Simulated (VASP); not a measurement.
# LaTl3 (P1) in VASP: further runs, part 2 of 2

VASP 6.6.1. Earlier steps stand in the parts before.

## (5) Single point, PBEsol

INCAR

```
PREC = Accurate
ENCUT = 520
EDIFF = 1E-6
ISMEAR = 1
SIGMA = 0.1
LREAL = F
LASPH = T
NELM = 100
ALGO = Normal
ISIF = 2
LWAVE = F
LCHARG = F
GGA = PS
NBANDS = 33
```

KPOINTS

```
regular mesh
0
Gamma
  4 4 4
```

POSCAR

```
LaTl3
1.0
    4.7990000000      0.0000000000      0.0000000000
    0.0000000000      4.7990000000      0.0000000000
    0.0000000000      0.0000000000      4.7990000000
La Tl
1 3
Direct
    0.0073426654      0.0023615550     -0.0126658171
   -0.0138902958      0.4805037382      0.5243635923
    0.5173751844      0.0237100785      0.5066911394
    0.5097262830      0.4907395701      0.0279090413
```

Potentials or basis: VASP PAW PBE potentials, release 64 (La, Tl_d).

On the command line:

```sh
> cat potpaw_PBE.64/La/POTCAR potpaw_PBE.64/Tl_d/POTCAR > POTCAR
> mpirun -np 1 vasp_std > vasp.out
```

OUTCAR:

```text
PREC = Accurate
   ENCUT = 520
   EDIFF = 1E-6
   ISMEAR = 1
   LREAL = F
   LASPH = T
   NELM = 100
   ISIF = 2
   GGA = PS

 ion  position               nearest neighbor table
   1  0.007  0.002  0.987-   2 3.20   3 3.30   2 3.35   4 3.35   3 3.36   4 3.37   3 3.43   4 3.43
                             4 3.45   2 3.45   3 3.49   2 3.60
   2  0.986  0.481  0.524-   3 3.14   1 3.20   4 3.30   4 3.33   1 3.35   3 3.36   3 3.44   1 3.45
                             4 3.46   4 3.49   1 3.60   3 3.65
   3  0.517  0.024  0.507-   2 3.14   4 3.21   1 3.30   4 3.36   2 3.36   1 3.36   1 3.43   4 3.44
[... 1068 lines left out ...]
  --------------------------------------------------------------------------------------
  -------------------------------------------------------------------------------------
  Total        0.3674507      0.4989582      0.4412222      0.1743278     -0.3571802      0.1383808
  in kB        5.3266896      7.2330677      6.3961070      2.5271154     -5.1778054      2.0060156
  external PRESSURE =       6.3186214 kB  Pullay stress =       0.0000000 kB

 VOLUME and BASIS-vectors are now :
 -----------------------------------------------------------------------------
  energy-cutoff  :      520.00
  volume of cell :      110.52
      direct lattice vectors                 reciprocal lattice vectors
     4.799000000  0.000000000  0.000000000     0.208376745  0.000000000  0.000000000
     0.000000000  4.799000000  0.000000000     0.000000000  0.208376745  0.000000000
     0.000000000  0.000000000  4.799000000     0.000000000  0.000000000  0.208376745

 POSITION                                       TOTAL-FORCE (eV/Angst)
 -----------------------------------------------------------------------------------
      0.03524      0.01133      4.73822         0.180295     -0.444376      0.642851
      4.73234      2.30594      2.51642         0.318460      0.541779     -0.413889
      2.48288      0.11378      2.43161        -0.321774     -0.433310     -0.124218
      2.44618      2.35506      0.13394        -0.176981      0.335908     -0.104743
 -----------------------------------------------------------------------------------
    total drift:                                0.000040      0.000429      0.000365

  FREE ENERGIE OF THE ION-ELECTRON SYSTEM (eV)
  ---------------------------------------------------
  free  energy   TOTEN  =       -14.8046041041 eV

  energy  without entropy=      -14.8029585050  energy(sigma->0) =      -14.80405557
```

OSZICAR:

```text
N       E                     dE             d eps       ncg     rms          rms(c)
DAV:   1     0.475496994247E+03    0.47550E+03   -0.22325E+04  2512   0.203E+03
DAV:   2     0.407060396048E+02   -0.43479E+03   -0.38278E+03  2703   0.372E+02
DAV:   3    -0.117826244077E+02   -0.52489E+02   -0.49569E+02  2681   0.141E+02
DAV:   4    -0.153006283320E+02   -0.35180E+01   -0.34427E+01  4128   0.320E+01
DAV:   5    -0.154209882478E+02   -0.12036E+00   -0.11972E+00  3400   0.459E+00    0.534E+00
DAV:   6    -0.148551546153E+02    0.56583E+00   -0.22893E+00  3473   0.844E+00    0.372E+00
DAV:   7    -0.148149604591E+02    0.40194E-01   -0.16655E-01  3834   0.270E+00    0.223E+00
DAV:   8    -0.148033674468E+02    0.11593E-01   -0.41365E-02  3362   0.122E+00    0.251E-01
DAV:   9    -0.148037617484E+02   -0.39430E-03   -0.55834E-03  4346   0.490E-01    0.111E-01
DAV:  10    -0.148042017008E+02   -0.43995E-03   -0.11095E-03  3536   0.130E-01    0.719E-02
DAV:  11    -0.148045845324E+02   -0.38283E-03   -0.23631E-03  3371   0.175E-01    0.171E-02
DAV:  12    -0.148045992198E+02   -0.14687E-04   -0.33179E-04  4124   0.810E-02    0.178E-02
DAV:  13    -0.148046046572E+02   -0.54374E-05   -0.72172E-05  3387   0.350E-02    0.651E-03
DAV:  14    -0.148046041041E+02    0.55307E-06   -0.71256E-06  3383   0.167E-02
   1 F= -.14804604E+02 E0= -.14804056E+02  d E =-.164560E-02
```

stdout:

```text
POSCAR found type information on POSCAR LaTl
 POSCAR found :  2 types and       4 ions
 scaLAPACK will be used
 -----------------------------------------------------------------------------
|                                                                             |
|                                                                             |
|     You enforced a specific xc type in the INCAR file but a different       |
|     I HOPE YOU KNOW WHAT YOU ARE DOING!                                     |
|                                                                             |
 -----------------------------------------------------------------------------

 LDA part: xc-table for (Slater+PW92), standard interpolation
 POSCAR, INCAR and KPOINTS ok, starting setup
 FFT: planning ... GRIDC
 FFT: planning ... GRID_SOFT
 FFT: planning ... GRID
 WAVECAR not read
 entering main loop
```

It took 3.2 min on 1 thread of Oxide Virtual Turin-like, shared host; peak memory 0.26 GiB.

Results:

```yaml
Free_energy: -14.8046 eV
Pressure: 0.6 GPa
Largest_force: 0.802 eV/Å
Band_gap_on_the_k_mesh: zero (bands 25 and 26 overlap by 1.40 eV)
```

Forces on the atoms (eV/Å):
```
La   0.180 -0.444  0.643
Tl   0.318  0.542 -0.414
Tl  -0.322 -0.433 -0.124
Tl  -0.177  0.336 -0.105
```

Stress tensor (GPa, compression positive):
```
 0.53  0.25  0.20
 0.25  0.72 -0.52
 0.20 -0.52  0.64
```

Levels at points of the mesh, in eV from the Fermi level:
| k point | band 21 | band 22 | band 23 | band 24 | band 25 | band 26 | band 27 | band 28 | band 29 | band 30 |
| --- | --- | --- | --- | --- | --- | --- | --- | --- | --- | --- |
| (0.00, 0.00, 0.00) | -4.21 | -4.21 | -1.14 | -1.10 | -1.04 | 1.32 | 1.34 | 1.36 | 1.82 | 2.06 |
| (0.50, 0.00, 0.00) | -7.20 | -3.71 | -1.34 | -1.33 | -0.99 | 1.08 | 1.18 | 1.60 | 1.62 | 1.82 |
| (0.00, 0.50, 0.00) | -7.11 | -3.75 | -1.35 | -1.31 | -0.92 | 1.10 | 1.17 | 1.57 | 1.63 | 1.81 |
| (0.00, 0.00, 0.50) | -7.29 | -3.70 | -1.36 | -1.32 | -0.93 | 1.16 | 1.20 | 1.48 | 1.69 | 1.82 |
| (0.50, 0.50, 0.00) | -6.02 | -5.97 | -3.03 | -0.46 | -0.38 | 0.90 | 1.36 | 1.38 | 1.46 | 1.81 |
| (0.00, 0.50, 0.50) | -6.05 | -5.93 | -3.08 | -0.43 | -0.39 | 0.82 | 1.36 | 1.40 | 1.48 | 1.81 |
| (0.50, 0.00, 0.50) | -6.06 | -5.95 | -3.08 | -0.39 | -0.38 | 0.82 | 1.35 | 1.37 | 1.52 | 1.81 |
| (0.50, 0.50, 0.50) | -6.00 | -5.94 | -3.18 | -1.41 | -1.40 | -1.36 | 1.76 | 1.76 | 1.77 | 1.82 |

Caveat: the PAW data sets were made with another functional, which shifts forces and pressure a little; spin-orbit coupling is left out, which moves the levels of the heavy elements.

## (6) Single point, PBEsol

INCAR

```
SYSTEM = LaTl3
  ALGO = Normal
  EDIFF = 1E-7
  ENCUT = 520
  GGA = PS
  ISIF = 2
  ISMEAR = 1
  LASPH = .TRUE.
  LCHARG = .FALSE.
  LREAL = .FALSE.
  LWAVE = .FALSE.
  NBANDS = 33
  NELM = 60
  PREC = Accurate
  SIGMA = 0.1
```

KPOINTS

```
k-points
0
G
  4 4 4
  0 0 0
```

POSCAR

```
LaTl3
1.0
    4.7990000000      0.0000000000      0.0000000000
    0.0000000000      4.7990000000      0.0000000000
    0.0000000000      0.0000000000      4.7990000000
La Tl
1 3
Direct
    0.0104504898     -0.0047856009     -0.0038778423
   -0.0101158543      0.4881969340      0.5184477592
    0.5129938444      0.0186246020      0.5042473802
    0.5072253565      0.4952790047      0.0274806613
```

Potentials or basis: VASP PAW PBE potentials, release 64 (La, Tl_d).

On the command line:

```sh
> cat potpaw_PBE.64/La/POTCAR potpaw_PBE.64/Tl_d/POTCAR > POTCAR
> mpirun -np 1 vasp_std > vasp.out
```

Wall time 3 min (1 thread of Oxide Virtual Turin-like, shared host); peak memory 0.25 GiB.

Results (log left out):

| Property | Result |
| --- | --- |
| Free energy | -14.8852 eV |
| Pressure | 0.2 GPa |
| Largest force | 0.389 eV/Å |
| Band gap on the k mesh | zero (bands 25 and 26 overlap by 1.42 eV) |

Forces in eV/Å, atoms in the order of the input:
```
La   0.015 -0.108  0.326
Tl   0.217  0.257 -0.195
Tl  -0.164 -0.293  0.026
Tl  -0.068  0.144 -0.157
```

Stress tensor (GPa, compression positive):
```
 0.19  0.14  0.12
 0.14  0.30 -0.21
 0.12 -0.21  0.22
```

Levels at points of the mesh, in eV from the Fermi level:
```
           k point  band 21  band 22  band 23  band 24  band 25  band 26  band 27  band 28  band 29  band 30
(0.00, 0.00, 0.00)    -4.22    -4.21    -1.12    -1.11    -1.08     1.31     1.33     1.33     1.79     2.04
(0.50, 0.00, 0.00)    -7.25    -3.71    -1.36    -1.35    -0.96     1.11     1.15     1.56     1.61     1.80
(0.00, 0.50, 0.00)    -7.21    -3.73    -1.36    -1.34    -0.95     1.12     1.16     1.55     1.60     1.79
(0.00, 0.00, 0.50)    -7.28    -3.70    -1.37    -1.35    -0.95     1.14     1.17     1.50     1.64     1.80
(0.50, 0.50, 0.00)    -6.04    -6.01    -3.08    -0.43    -0.40     0.91     1.34     1.35     1.41     1.79
(0.00, 0.50, 0.50)    -6.05    -5.99    -3.10    -0.42    -0.40     0.88     1.34     1.35     1.42     1.79
(0.50, 0.00, 0.50)    -6.06    -5.98    -3.11    -0.42    -0.41     0.87     1.34     1.34     1.44     1.78
(0.50, 0.50, 0.50)    -6.01    -5.98    -3.23    -1.43    -1.42    -1.40     1.74     1.74     1.74     1.80
```

Caveat: the PAW data sets were made with another functional, which shifts forces and pressure a little; spin-orbit coupling is left out, which moves the levels of the heavy elements.

## (7) Overview

| cell | gap on the mesh (eV) | pressure (GPa) | largest force (eV/Å) |
| --- | --- | --- | --- |
| as given, atomic positions A | none | 2.1 | 1.91 |
| as given, atomic positions B | none | 1.8 | 1.68 |
| as given, atomic positions C | none | 1.2 | 1.28 |
| as given, atomic positions D | none | 0.6 | 0.80 |
| as given, atomic positions E | none | 0.2 | 0.39 |

Alike in all rows: task single point; level PBEsol; potentials or basis VASP PAW PBE potentials, release 64 (La, Tl_d); no spin polarisation; k mesh 4 × 4 × 4; cutoff (eV) 520; smearing methfessel-paxton 0.1 eV.

Caveats: the PAW data sets were made with another functional, which shifts forces and pressure a little; spin-orbit coupling is left out, which moves the levels of the heavy elements.

Absolute energies hang on the potentials; compare differences alone.
